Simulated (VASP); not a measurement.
# CuBiSeO: the band gap up a ladder of functionals, part 4 of 5

How does the gap of CuBiSeO depend on the functional? The start is a computed cell from the Materials Project.

VASP 6.6.1, plane waves and PAW; the level of theory is named at each step.

Still holding for the runs below: Spin-orbit coupling is off here; with elements this heavy it splits and shifts levels by tenths of an eV or more.

So far, least gap on mesh and path (eV): step 2 (bands, level LDA, k 4×4×2) 0.113; step 3 (bands, level r2SCAN, k 4×4×2) 0.517; step 4 (bands, level TB-mBJ, k 4×4×2) 0.731; step 5 (bands, level AM05, k 4×4×2) 0.179; step 6 (bands, level BLYP, k 4×4×2) 0.315.

### Step 8. Bands with HSE06, k 4×4×2

This step: HSE06; plane waves and PAW (Cu, Bi_d, Se, O) (VASP 6.6.1).

HSE06 mixes in a quarter of exact exchange at short range, at far higher cost; in semiconductors this cures much of the gap error, while metals seldom gain.

The input, INCAR:

```
SYSTEM = CuBiSeO
PREC = Accurate
ENCUT = 520
EDIFF = 1E-06
NELM = 100
ISMEAR = 0
SIGMA = 0.02
LREAL = .FALSE.
ALGO = Normal
LHFCALC = .TRUE.
AEXX = 0.25
GGA = PE
HFSCREEN = 0.2
LASPH = .TRUE.
NBANDS = 47
PRECFOCK = Fast
LORBIT = 11
LWAVE = .FALSE.
LCHARG = .FALSE.
KPAR = 4
```

The input, POSCAR:

```
CuBiSeO
1.0
    3.9497130000      0.0000000000      0.0000000000
    0.0000000000      3.9497130000      0.0000000000
    0.0000000000      0.0000000000      9.0675050000
Cu Bi Se O
2 2 2 2
Direct
    0.0000000000      0.0000000000      0.5000000000
    0.5000000000      0.5000000000      0.5000000000
    0.0000000000      0.5000000000      0.8601790000
    0.5000000000      0.0000000000      0.1398210000
    0.5000000000      0.0000000000      0.6728240000
    0.0000000000      0.5000000000      0.3271760000
    0.5000000000      0.5000000000      0.0000000000
    0.0000000000      0.0000000000      0.0000000000
```

The input, KPOINTS:

```
Automatic mesh
0
Gamma
4 4 2
0 0 0
```

The input, KPOINTS_OPT:

```
Line mode
6
Line-mode
Reciprocal
  0.00000000   0.00000000   0.00000000 GAMMA
  0.00000000   0.50000000   0.00000000 X

  0.00000000   0.50000000   0.00000000 X
  0.50000000   0.50000000   0.00000000 M

  0.50000000   0.50000000   0.00000000 M
  0.00000000   0.00000000   0.00000000 GAMMA

  0.00000000   0.00000000   0.00000000 GAMMA
  0.00000000   0.00000000   0.50000000 Z

  0.00000000   0.00000000   0.50000000 Z
  0.00000000   0.50000000   0.50000000 R

  0.00000000   0.50000000   0.50000000 R
  0.50000000   0.50000000   0.50000000 A

  0.50000000   0.50000000   0.50000000 A
  0.00000000   0.00000000   0.50000000 Z

  0.00000000   0.50000000   0.00000000 X
  0.00000000   0.50000000   0.50000000 R

  0.50000000   0.50000000   0.00000000 M
  0.50000000   0.50000000   0.50000000 A
```

The projector-augmented-wave data sets are Cu, Bi_d, Se and O (PBE family, release 64).

The WAVECAR or CHGCAR of an earlier step is read.

Started as:

```
$ mpirun -np 8 vasp_std
```

Numbers of over 12 decimals in the logs are rounded to 6 here.

The program printed:

```text
[banner, memory and clock lines left out]
running    8 mpi-ranks, on    1 nodes
[...]
|                                                                             |
|           W    W    AA    RRRRR   N    N  II  N    N   GGGG   !!!           |
|           W    W   A  A   R    R  NN   N  II  NN   N  G    G  !!!           |
|           W    W  A    A  R    R  N N  N  II  N N  N  G       !!!           |
|           W WW W  AAAAAA  RRRRR   N  N N  II  N  N N  G  GGG   !            |
|           WW  WW  A    A  R   R   N   NN  II  N   NN  G    G                |
|           W    W  A    A  R    R  N    N  II  N    N   GGGG   !!!           |
|                                                                             |
|     For optimal performance we recommend to set                             |
|       NCORE = 2 up to number-of-cores-per-socket                            |
|     NCORE specifies how many cores store one orbital (NPAR=cpu/NCORE).      |
|     This setting can greatly improve the performance of VASP for DFT.       |
[...]
DAV:  11    -0.450527960668E+02    0.13008E-05   -0.86525E-07   808   0.106E-02    0.121E-02
DAV:  12    -0.450527960617E+02    0.51459E-08   -0.15985E-06   928   0.112E-02
   1 F= -.45052796E+02 E0= -.45052796E+02  d E =-.675753E-14
 Start KPOINTS_OPT (optional k-point list driver)
k-point batch [1-12\54]
       N       E                     dE             ncg
DAV:   1     0.796291989729E+04   -0.11669E+05     1152
DAV:   2    -0.250818037711E+04   -0.10471E+05     1168
DAV:   3    -0.440678767694E+04   -0.18986E+04     1392
DAV:   4    -0.459186089607E+04   -0.18507E+03     1504
[...]
DAV:   8    -0.460108468455E+04   -0.21775E-03     1656
DAV:   9    -0.460108469251E+04   -0.79523E-05     1320
DAV:  10    -0.460108469292E+04   -0.40968E-06      888
[...]
k-point batch [49-54\54]
       N       E                     dE             ncg
DAV:   1     0.156733214392E+05   -0.12428E+05      576
DAV:   2     0.104568333767E+05   -0.52165E+04      600
DAV:   3     0.955858236689E+04   -0.89825E+03      688
DAV:   4     0.947934091930E+04   -0.79241E+02      712
[...]
DAV:   8     0.947549013737E+04   -0.69976E-04      880
DAV:   9     0.947549013422E+04   -0.31442E-05      720
DAV:  10     0.947549013406E+04   -0.16442E-06      400
```

Wall time 20 min (8 MPI ranks of Intel Xeon 6975P-C (Granite Rapids), shared host); peak memory 3.5 GiB; 2.4 h of CPU time.

Parts of OUTCAR (step 8):

```text
 POSITION                                       TOTAL-FORCE (eV/Angst)
 -----------------------------------------------------------------------------------
      0.00000      0.00000      4.53375         0.000000      0.000000      0.000000
      1.97486      1.97486      4.53375         0.000000      0.000000      0.000000
      0.00000      1.97486      7.79968         0.000000     -0.000000      0.387346
      1.97486      0.00000      1.26783        -0.000000     -0.000000     -0.387346
      1.97486      0.00000      6.10083         0.000000     -0.000000      0.182443
      0.00000      1.97486      2.96667         0.000000     -0.000000     -0.182443
      1.97486      1.97486      0.00000         0.000000     -0.000000      0.000000
      0.00000      0.00000      0.00000        -0.000000     -0.000000      0.000000
 -----------------------------------------------------------------------------------
    total drift:                               -0.000011      0.000012     -0.000046

  FREE ENERGIE OF THE ION-ELECTRON SYSTEM (eV)
  ---------------------------------------------------
  free  energy   TOTEN  =       -45.0527960617 eV

  energy  without entropy=      -45.0527960617  energy(sigma->0) =      -45.05279606

[... 1 part as in an earlier step ...]

[... 2 further parts left out ...]
[key lines of the parts left out:]
E-fermi :   6.2190
```

The k-mesh is coarse for exact exchange; levels may shift by about 0.1 eV on a finer one.

Electronic bands along the path, in eV, zero at the valence-band top; v1 is the highest filled band, c1 the lowest empty one:

```tsv
point	v4	v3	v2	v1	c1	c2	c3	c4
Γ	-1.71	-0.79	-0.37	-0.37	1.15	1.86	4.14	4.14
0.40 of the way	-1.20	-0.67	-0.42	-0.24	2.32	2.66	2.86	3.92
X	-0.77	-0.77	-0.27	-0.27	2.86	2.86	3.97	3.97
0.40 of the way	-1.42	-1.42	-1.07	-1.07	3.12	3.12	3.63	3.63
M	-2.20	-2.20	-1.66	-1.66	1.52	1.52	3.52	3.52
0.60 of the way	-1.48	-1.06	-0.70	-0.02	2.10	3.28	3.50	3.60
Γ	-1.71	-0.79	-0.37	-0.37	1.15	1.86	4.14	4.14
0.40 of the way	-1.75	-0.75	-0.25	-0.25	1.16	1.63	3.83	3.83
Z	-1.75	-0.63	-0.05	-0.05	1.19	1.20	3.41	3.41
0.60 of the way	-1.01	-0.98	-0.57	0.00	2.66	3.20	3.66	3.86
R	-0.71	-0.71	-0.29	-0.29	2.70	2.70	4.04	4.04
0.40 of the way	-1.30	-1.30	-0.85	-0.85	2.26	2.26	4.36	4.36
A	-2.39	-2.39	-1.46	-1.46	2.50	2.50	3.57	3.57
0.40 of the way	-1.80	-1.45	-1.17	-0.63	1.60	3.56	3.60	3.73
Z	-1.75	-0.63	-0.05	-0.05	1.19	1.20	3.41	3.41
jump to X	-0.77	-0.77	-0.27	-0.27	2.86	2.86	3.97	3.97
0.40 of the way	-0.75	-0.75	-0.28	-0.28	2.80	2.80	3.99	3.99
R	-0.71	-0.71	-0.29	-0.29	2.70	2.70	4.04	4.04
jump to M	-2.20	-2.20	-1.66	-1.66	1.52	1.52	3.52	3.52
0.40 of the way	-2.29	-2.29	-1.57	-1.57	1.77	1.77	3.65	3.65
A	-2.39	-2.39	-1.46	-1.46	2.50	2.50	3.57	3.57
```

Of the projections kept (Cu, Bi, Se, O), the largest for each band there; the rest of the weight can lie on other orbitals:

```tsv
point	v4	v3	v2	v1	c1	c2	c3	c4
Γ	Cu 0.71	Cu 0.47	Cu 0.49	Cu 0.49	Bi 0.71	Bi 0.66	Bi 0.65	Bi 0.65
X	Cu 0.57	Cu 0.57	Cu 0.50	Cu 0.50	Bi 0.39	Bi 0.39	Bi 0.77	Bi 0.77
M	Cu 0.62	Cu 0.62	Cu 0.92	Cu 0.92	Bi 0.51	Bi 0.51	Bi 0.46	Bi 0.46
Γ	Cu 0.71	Cu 0.47	Cu 0.49	Cu 0.49	Bi 0.71	Bi 0.66	Bi 0.65	Bi 0.65
Z	Cu 1.00	Se 0.58	Cu 0.47	Cu 0.47	Bi 0.70	Bi 0.64	Bi 0.73	Bi 0.73
R	Cu 0.56	Cu 0.56	Cu 0.50	Cu 0.50	Bi 0.43	Bi 0.43	Bi 0.76	Bi 0.76
```

The gap is 1.15 eV, indirect. Against LDA that is +1.04 eV; this run took 25 times the core time, on fewer points of the path.

### Step 9. Bands with HSE03, k 4×4×2

This step: HSE03; plane waves and PAW (Cu, Bi_d, Se, O) (VASP 6.6.1).

HSE03, as typed here, screens exact exchange more strongly than HSE06 (HFSCREEN 0.3 against 0.2).

Edit INCAR of step 8 so:

```diff
@@ -12,3 +12,3 @@
 GGA = PE
-HFSCREEN = 0.2
+HFSCREEN = 0.3
 LASPH = .TRUE.
```

POSCAR is that of step 8.

KPOINTS is that of step 8.

KPOINTS_OPT is that of step 8.

Started as:

```
$ mpirun -np 8 vasp_std
```

The program printed:

```text
[banner, memory and clock lines left out]
running    8 mpi-ranks, on    1 nodes
[...]
[... a notice as in an earlier step ...]

 LDA part: xc-table for (Slater+PW92), standard interpolation
 [... a notice as in an earlier step ...]

 found WAVECAR, reading the header
  number of bands has changed, file:    47 present:    48
  trying to continue reading WAVECAR, but it might fail
 POSCAR, INCAR and KPOINTS ok, starting setup
[...]
reading WAVECAR
 random initialization beyond band           47
 the WAVECAR file was read successfully
 initial charge from wavefunction
 entering main loop
       N       E                     dE             d eps       ncg     rms          rms(c)
DAV:   1    -0.439356150524E+02   -0.43936E+02   -0.54735E+00  1456   0.408E+01    0.479E+00
DAV:   2    -0.435818502494E+02    0.35376E+00   -0.29637E+00  1376   0.358E+01    0.188E+00
DAV:   3    -0.436165698901E+02   -0.34720E-01   -0.26067E-01  1632   0.594E+00    0.114E+00
[...]
DAV:  11    -0.436121227081E+02    0.10766E-05   -0.74065E-07   808   0.889E-03    0.119E-02
DAV:  12    -0.436121228834E+02   -0.17525E-06   -0.11864E-06   800   0.672E-03
   1 F= -.43612123E+02 E0= -.43612123E+02  d E =-.830924E-41
 Start KPOINTS_OPT (optional k-point list driver)
k-point batch [1-12\54]
       N       E                     dE             ncg
DAV:   1     0.800680053625E+04   -0.11625E+05     1152
DAV:   2    -0.236097649771E+04   -0.10368E+05     1168
DAV:   3    -0.423578607373E+04   -0.18748E+04     1384
DAV:   4    -0.442170565759E+04   -0.18592E+03     1480
[...]
DAV:   8    -0.443155648876E+04   -0.19611E-03     1656
DAV:   9    -0.443155649575E+04   -0.69972E-05     1304
DAV:  10    -0.443155649618E+04   -0.42165E-06      888
[...]
k-point batch [49-54\54]
       N       E                     dE             ncg
DAV:   1     0.156998287022E+05   -0.12402E+05      576
DAV:   2     0.105334992508E+05   -0.51663E+04      600
DAV:   3     0.964462225042E+04   -0.88888E+03      688
DAV:   4     0.956531483198E+04   -0.79307E+02      720
[...]
DAV:   8     0.956149678493E+04   -0.68463E-04      896
DAV:   9     0.956149678205E+04   -0.28740E-05      672
DAV:  10     0.956149678188E+04   -0.17949E-06      400
```

Wall time 31 min (8 MPI ranks); peak memory 3.6 GiB; 4 h of CPU time.

Parts of OUTCAR (step 9):

```text
 POSITION                                       TOTAL-FORCE (eV/Angst)
 -----------------------------------------------------------------------------------
      0.00000      0.00000      4.53375        -0.000000      0.000000     -0.000000
      1.97486      1.97486      4.53375         0.000000      0.000000     -0.000000
      0.00000      1.97486      7.79968         0.000000     -0.000000      0.359070
      1.97486      0.00000      1.26783        -0.000000      0.000000     -0.359070
      1.97486      0.00000      6.10083         0.000000      0.000000      0.178332
      0.00000      1.97486      2.96667         0.000000     -0.000000     -0.178332
      1.97486      1.97486      0.00000         0.000000     -0.000000     -0.000000
      0.00000      0.00000      0.00000        -0.000000      0.000000     -0.000000
 -----------------------------------------------------------------------------------
    total drift:                               -0.000009      0.000019     -0.000017

  FREE ENERGIE OF THE ION-ELECTRON SYSTEM (eV)
  ---------------------------------------------------
  free  energy   TOTEN  =       -43.6121228834 eV

  energy  without entropy=      -43.6121228834  energy(sigma->0) =      -43.61212288

[... 2 parts as in an earlier step ...]

[... 1 further part left out ...]
[key lines of the parts left out:]
E-fermi :   6.4134
```

Electronic bands along the path, in eV, zero at the valence-band top; v1 is the highest filled band, c1 the lowest empty one:

```tsv
point	v4	v3	v2	v1	c1	c2	c3	c4
Γ	-1.68	-0.78	-0.36	-0.36	0.97	1.67	3.93	3.93
0.40 of the way	-1.17	-0.66	-0.42	-0.24	2.13	2.46	2.67	3.72
X	-0.76	-0.76	-0.27	-0.27	2.65	2.65	3.76	3.76
0.40 of the way	-1.39	-1.39	-1.05	-1.05	2.92	2.92	3.42	3.42
M	-2.17	-2.17	-1.62	-1.62	1.34	1.34	3.31	3.31
0.60 of the way	-1.45	-1.04	-0.69	-0.03	1.92	3.08	3.29	3.39
Γ	-1.68	-0.78	-0.36	-0.36	0.97	1.67	3.93	3.93
0.40 of the way	-1.70	-0.75	-0.25	-0.25	0.98	1.45	3.62	3.62
Z	-1.70	-0.62	-0.05	-0.05	1.00	1.02	3.21	3.21
0.60 of the way	-0.99	-0.96	-0.57	0.00	2.47	2.99	3.45	3.65
R	-0.70	-0.70	-0.28	-0.28	2.50	2.50	3.83	3.83
0.40 of the way	-1.28	-1.28	-0.83	-0.83	2.07	2.07	4.14	4.14
A	-2.33	-2.33	-1.42	-1.42	2.31	2.31	3.35	3.35
0.40 of the way	-1.76	-1.41	-1.15	-0.62	1.43	3.35	3.39	3.52
Z	-1.70	-0.62	-0.05	-0.05	1.00	1.02	3.21	3.21
jump to X	-0.76	-0.76	-0.27	-0.27	2.65	2.65	3.76	3.76
0.40 of the way	-0.74	-0.74	-0.27	-0.27	2.60	2.60	3.79	3.79
R	-0.70	-0.70	-0.28	-0.28	2.50	2.50	3.83	3.83
jump to M	-2.17	-2.17	-1.62	-1.62	1.34	1.34	3.31	3.31
0.40 of the way	-2.25	-2.25	-1.53	-1.53	1.58	1.58	3.45	3.45
A	-2.33	-2.33	-1.42	-1.42	2.31	2.31	3.35	3.35
```

Of the projections kept (Cu, Bi, Se, O), the largest for each band there; the rest of the weight can lie on other orbitals:

```tsv
point	v4	v3	v2	v1	c1	c2	c3	c4
Γ	Cu 0.72	Cu 0.48	Cu 0.49	Cu 0.49	Bi 0.71	Bi 0.65	Bi 0.65	Bi 0.65
X	Cu 0.57	Cu 0.57	Cu 0.50	Cu 0.50	Bi 0.39	Bi 0.39	Bi 0.77	Bi 0.77
M	Cu 0.63	Cu 0.63	Cu 0.92	Cu 0.92	Bi 0.51	Bi 0.51	Bi 0.46	Bi 0.46
Γ	Cu 0.72	Cu 0.48	Cu 0.49	Cu 0.49	Bi 0.71	Bi 0.65	Bi 0.65	Bi 0.65
Z	Cu 1.00	Se 0.58	Cu 0.47	Cu 0.47	Bi 0.70	Bi 0.64	Bi 0.73	Bi 0.73
R	Cu 0.57	Cu 0.57	Cu 0.50	Cu 0.50	Bi 0.43	Bi 0.43	Bi 0.76	Bi 0.76
```

The gap is 0.97 eV, indirect. Against LDA that is +0.86 eV; this run took 38 times the core time, on fewer points of the path.

### Step 10. Bands with r2SCANh, k 4×4×2

This step: r2SCANh; plane waves and PAW (Cu, Bi_d, Se, O) (VASP 6.6.1).

r2SCANh replaces a tenth of the r2SCAN exchange by exact exchange.

Edit INCAR of step 9 so:

```diff
@@ -10,5 +10,4 @@
 LHFCALC = .TRUE.
-AEXX = 0.25
-GGA = PE
-HFSCREEN = 0.3
+AEXX = 0.1
+METAGGA = R2SCAN
 LASPH = .TRUE.
@@ -16,2 +15,3 @@
 PRECFOCK = Fast
+HFRCUT = -1
 LORBIT = 11
```

POSCAR is that of step 9.

KPOINTS is that of step 9.

KPOINTS_OPT is that of step 9.

Started as:

```
$ mpirun -np 8 vasp_std
```

The program printed:

```text
[banner, memory and clock lines left out]
running    8 mpi-ranks, on    1 nodes
[...]
[... a notice as in an earlier step ...]

 [... a notice as in an earlier step ...]

 LDA part: xc-table for (None), standard interpolation
 [... a notice as in an earlier step ...]

 found WAVECAR, reading the header
  number of bands has changed, file:    47 present:    48
  trying to continue reading WAVECAR, but it might fail
 POSCAR, INCAR and KPOINTS ok, starting setup
[...]
HFRCUT set to (new)   10.261876
 reading WAVECAR
 random initialization beyond band           47
 the WAVECAR file was read successfully
 initial charge from wavefunction
 entering main loop
       N       E                     dE             d eps       ncg     rms          rms(c)
DAV:   1    -0.175548254833E+03   -0.17555E+03   -0.55805E+00  1392   0.327E+01    0.460E+00
DAV:   2    -0.175198258754E+03    0.35000E+00   -0.29720E+00  1344   0.344E+01    0.182E+00
DAV:   3    -0.175200020761E+03   -0.17620E-02   -0.37253E-01  1536   0.107E+01    0.992E-01
[...]
DAV:  11    -0.175201974394E+03   -0.15539E-05   -0.20022E-06  1088   0.102E-02    0.135E-02
DAV:  12    -0.175201974945E+03   -0.55102E-06   -0.69212E-07   776   0.857E-03
   1 F= -.17520197E+03 E0= -.17520197E+03  d E =-.187128E-22
 Start KPOINTS_OPT (optional k-point list driver)
k-point batch [1-12\54]
       N       E                     dE             ncg
DAV:   1     0.781209572861E+04   -0.11820E+05     1152
DAV:   2    -0.225364895737E+04   -0.10066E+05     1160
DAV:   3    -0.409752758050E+04   -0.18439E+04     1392
DAV:   4    -0.425018940977E+04   -0.15266E+03     1488
[...]
DAV:   8    -0.425701540190E+04   -0.15618E-03     1800
DAV:   9    -0.425701540928E+04   -0.73727E-05     1456
DAV:  10    -0.425701540966E+04   -0.38386E-06      928
[...]
k-point batch [49-54\54]
       N       E                     dE             ncg
DAV:   1     0.156031285425E+05   -0.12498E+05      584
DAV:   2     0.105848804797E+05   -0.50182E+04      592
DAV:   3     0.971899135282E+04   -0.86589E+03      672
DAV:   4     0.965215924402E+04   -0.66832E+02      760
[...]
DAV:   8     0.964947472788E+04   -0.74748E-04      880
DAV:   9     0.964947472395E+04   -0.39247E-05      736
DAV:  10     0.964947472375E+04   -0.19959E-06      424
```

Wall time 42 min (8 MPI ranks); peak memory 2.9 GiB; 5.2 h of CPU time.

OUTCAR, selected parts (step 10):

```text
 POSITION                                       TOTAL-FORCE (eV/Angst)
 -----------------------------------------------------------------------------------
      0.00000      0.00000      4.53375        -0.000000      0.000000      0.000000
      1.97486      1.97486      4.53375         0.000000     -0.000000      0.000000
      0.00000      1.97486      7.79968         0.000000      0.000000      0.344991
      1.97486      0.00000      1.26783         0.000000     -0.000000     -0.344991
      1.97486      0.00000      6.10083        -0.000000     -0.000000      0.015580
      0.00000      1.97486      2.96667         0.000000     -0.000000     -0.015580
      1.97486      1.97486      0.00000        -0.000000     -0.000000      0.000000
      0.00000      0.00000      0.00000         0.000000      0.000000      0.000000
 -----------------------------------------------------------------------------------
    total drift:                               -0.000039      0.000045     -0.000147

  FREE ENERGIE OF THE ION-ELECTRON SYSTEM (eV)
  ---------------------------------------------------
  free  energy   TOTEN  =      -175.2019749450 eV

  energy  without entropy=     -175.2019749450  energy(sigma->0) =     -175.20197494

[... 2 parts as in an earlier step ...]

[... 1 further part left out ...]
[key lines of the parts left out:]
E-fermi :   6.4103
```

The k-mesh is coarse for unscreened exact exchange, which converges slowly with it.

The electronic bands at the labelled points (eV, zero at the valence-band top; v1 is the highest filled band, c1 the lowest empty one):

```tsv
point	v4	v3	v2	v1	c1	c2	c3	c4
Γ	-1.35	-0.78	-0.36	-0.36	1.11	1.81	4.03	4.03
0.40 of the way	-1.03	-0.64	-0.37	-0.24	2.26	2.57	2.76	3.84
X	-0.68	-0.68	-0.26	-0.26	2.80	2.80	3.86	3.86
0.40 of the way	-1.25	-1.25	-0.90	-0.90	3.04	3.04	3.55	3.55
M	-1.94	-1.94	-1.32	-1.32	1.46	1.46	3.47	3.47
0.60 of the way	-1.18	-0.94	-0.64	0.00	2.01	3.19	3.38	3.49
Γ	-1.35	-0.78	-0.36	-0.36	1.11	1.81	4.03	4.03
0.40 of the way	-1.35	-0.76	-0.25	-0.25	1.12	1.58	3.72	3.72
Z	-1.34	-0.67	-0.05	-0.05	1.14	1.18	3.31	3.31
0.60 of the way	-0.91	-0.87	-0.53	-0.02	2.62	3.12	3.57	3.72
R	-0.62	-0.62	-0.28	-0.28	2.65	2.65	3.93	3.93
0.40 of the way	-1.17	-1.17	-0.71	-0.71	2.20	2.20	4.22	4.22
A	-1.94	-1.94	-1.14	-1.14	2.43	2.43	3.43	3.43
0.40 of the way	-1.54	-1.15	-1.04	-0.53	1.56	3.45	3.46	3.64
Z	-1.34	-0.67	-0.05	-0.05	1.14	1.18	3.31	3.31
jump to X	-0.68	-0.68	-0.26	-0.26	2.80	2.80	3.86	3.86
0.40 of the way	-0.66	-0.66	-0.27	-0.27	2.74	2.74	3.88	3.88
R	-0.62	-0.62	-0.28	-0.28	2.65	2.65	3.93	3.93
jump to M	-1.94	-1.94	-1.32	-1.32	1.46	1.46	3.47	3.47
0.40 of the way	-1.94	-1.94	-1.24	-1.24	1.70	1.70	3.59	3.59
A	-1.94	-1.94	-1.14	-1.14	2.43	2.43	3.43	3.43
```

Of the projections kept (Cu, Bi, Se, O), the largest for each band there; the rest of the weight can lie on other orbitals:

```tsv
point	v4	v3	v2	v1	c1	c2	c3	c4
Γ	Cu 1.00	Cu 0.55	Cu 0.56	Cu 0.56	Bi 0.71	Bi 0.67	Bi 0.65	Bi 0.65
X	Cu 0.66	Cu 0.66	Cu 0.58	Cu 0.58	Bi 0.39	Bi 0.39	Bi 0.76	Bi 0.76
M	Cu 1.00	Cu 1.00	Cu 0.92	Cu 0.92	Bi 0.49	Bi 0.49	Bi 0.45	Bi 0.45
Γ	Cu 1.00	Cu 0.55	Cu 0.56	Cu 0.56	Bi 0.71	Bi 0.67	Bi 0.65	Bi 0.65
Z	Cu 1.00	Se 0.52	Cu 0.54	Cu 0.54	Bi 0.70	Bi 0.63	Bi 0.73	Bi 0.73
R	Cu 0.65	Cu 0.65	Cu 0.58	Cu 0.58	Bi 0.43	Bi 0.43	Bi 0.76	Bi 0.76
```

The gap is 1.11 eV, indirect. Against LDA that is +1.00 eV; this run took 52 times the core time, on fewer points of the path.

(Part 4 of 5 ends here.)

[Lines on the potential files, build, host, timing and source positions are cut from VASP's logs without a mark.]

[Logs are printed without paths, hosts, clocks, repeated set-up lines and the standing remarks that a program may print on its own settings, such as how far it seeks lower states.]

[Hosts, paths, dates, database ids (printed as entryN), source tags and the programs' standing remarks are cut or masked in the printed files.]

[A measured line is paired with the nearest computed mode of its activity, which favours agreement.]

[In band tables of VASP the shares of atoms and orbitals are scaled to a sum of 1 inside the atoms' spheres.]
